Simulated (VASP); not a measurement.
## Cd3Pt7: relaxation of the atoms with PBE+D4

Slab: Cd3Pt7, a slab with vacuum.

```
Cd Pt
1.0
     4.01073    0.00000    0.00000
     0.00000    4.01073    0.00000
     0.00000    0.00000   23.02146
Cd Pt
3 7
Direct
  0.00000 0.00000 0.32578
  0.00000 0.00000 0.50000
  0.00000 0.00000 0.67422
  0.50000 0.50000 0.32578
  0.00000 0.50000 0.41289
  0.50000 0.00000 0.41289
  0.50000 0.50000 0.50000
  0.00000 0.50000 0.58711
  0.50000 0.00000 0.58711
  0.50000 0.50000 0.67422
```

The cell isn't the ideal one: the (1 0 0) slab of CdPt3, cut from the database cell, not relaxed.

- Program: VASP 6.6.1
- Task: relaxation of the atoms
- Functional: PBE
- Dispersion: D4
- Potentials or basis: VASP PAW PBE potentials, release 64 (Cd, Pt)
- Cutoff: 520 eV
- k mesh: 7 × 7 × 1
- Occupations: gaussian, width 0.05 eV
- Spin: no spin polarisation
- Dipole correction: yes
- Atoms held fixed (from 0): [0, 3, 4, 5]
- Further INCAR settings: ALGO = Normal; EDIFF = 1e-06; IBRION = 2; EDIFFG = -0.02; NSW = 60

- Energy gained by relaxing: 19.6 meV/atom
- Ionic steps: 13
- Band gap on the k mesh: none (metal or under the smearing width)
- Dispersion energy per atom: -0.546 eV

Step by step:
```csv
step,energy change (eV),largest force (eV/Å),pressure (GPa)
1,0.0000,0.9600,-2.01
2,-0.0751,0.9567,-1.99
3,-0.1892,0.9504,-1.80
4,-0.1915,0.9505,-1.74
5,-0.1915,0.9504,-1.75
6,-0.1950,0.9461,-1.82
7,-0.1954,0.9454,-1.84
8,-0.1954,0.9456,-1.84
9,-0.1957,0.9444,-1.82
10,-0.1958,0.9459,-1.81
11,-0.1958,0.9437,-1.80
12,-0.1958,0.9436,-1.80
13,-0.1959,0.9432,-1.78
```

Final structure:
```yaml
crystal:
  lattice:
    - [4.01073, 0.00000, 0.00000]
    - [0.00000, 4.01073, 0.00000]
    - [0.00000, 0.00000, 23.02146]
  atoms:
    - { symbol: Cd, position: [0.00000, 0.00000, 0.32578] }
    - { symbol: Cd, position: [0.00000, 0.00000, 0.49932] }
    - { symbol: Cd, position: [0.00000, 0.00000, 0.68333] }
    - { symbol: Pt, position: [0.50000, 0.50000, 0.32578] }
    - { symbol: Pt, position: [0.00000, 0.50000, 0.41289] }
    - { symbol: Pt, position: [0.50000, 0.00000, 0.41289] }
    - { symbol: Pt, position: [0.50000, 0.50000, 0.49907] }
    - { symbol: Pt, position: [0.00000, 0.50000, 0.58536] }
    - { symbol: Pt, position: [0.50000, 0.00000, 0.58536] }
    - { symbol: Pt, position: [0.50000, 0.50000, 0.66502] }
```

Levels at points of the mesh, in eV from the Fermi level:
| k point | band 49 | band 50 | band 51 | band 52 | band 53 | band 54 | band 55 | band 56 | band 57 | band 58 |
| --- | --- | --- | --- | --- | --- | --- | --- | --- | --- | --- |
| (0.00, 0.00, 0.00) | -0.47 | 0.07 | 0.10 | 0.13 | 0.13 | 0.54 | 0.57 | 1.34 | 2.27 | 2.27 |

Wall time 19 min on 1 thread of Intel(R) Xeon(R) 6975P-C (Granite Rapids), with other jobs on the host, peak memory 0.53 GiB.

Spin-orbit coupling is left out, which matters for the levels of Pt.
